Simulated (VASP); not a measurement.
A run of VASP 6.6.1 is set up as follows.

The input INCAR:

```
SYSTEM = TiPd
PREC = Accurate
ENCUT = 520
EDIFF = 1E-7
ISMEAR = -1
SIGMA = 0.08
LREAL = .FALSE.
LASPH = .TRUE.
NELM = 100
ALGO = Normal
ISIF = 2
LWAVE = .FALSE.
LCHARG = .FALSE.
GGA = PS
NBANDS = 18
```

Contents of KPOINTS:

```
Automatic mesh
0
G
  13 13 13
  0 0 0
```

File POSCAR:

```
TiPd
1.0
    3.1800000000      0.0000000000      0.0000000000
    0.0000000000      3.1800000000      0.0000000000
    0.0000000000      0.0000000000      3.1164000000
Ti Pd
1 1
Direct
    0.5000000000      0.5000000000      0.5000000000
    0.0000000000      0.0000000000      0.0000000000
```

Potentials or basis: VASP PAW PBE potentials, release 64 (Ti_sv, Pd).

Launch:

```bash
$ cat potpaw_PBE.64/Ti_sv/POTCAR potpaw_PBE.64/Pd/POTCAR > POTCAR
$ mpirun -np 1 vasp_std > vasp.out
```

What does it give for the pressure?

-4.0 GPa.

Estimate the band gap on the k mesh.

zero (bands 11 and 12 overlap by 1.84 eV).

Stress tensor (GPa, compression positive):
```
-3.72  0.00  0.00
 0.00 -3.72  0.00
 0.00  0.00 -4.61
```

Caveat: the cell differs from its parent crystal (zz strain of -2 %); the cell stands under tension; the PAW data sets were made with another functional, which shifts forces and pressure a little.

Time and hardware: the PBEsol single point behind this (2 atoms in its input) took 42 s on one MPI rank of Intel Xeon Platinum 8488C (Sapphire Rapids). The host was shared with other jobs.
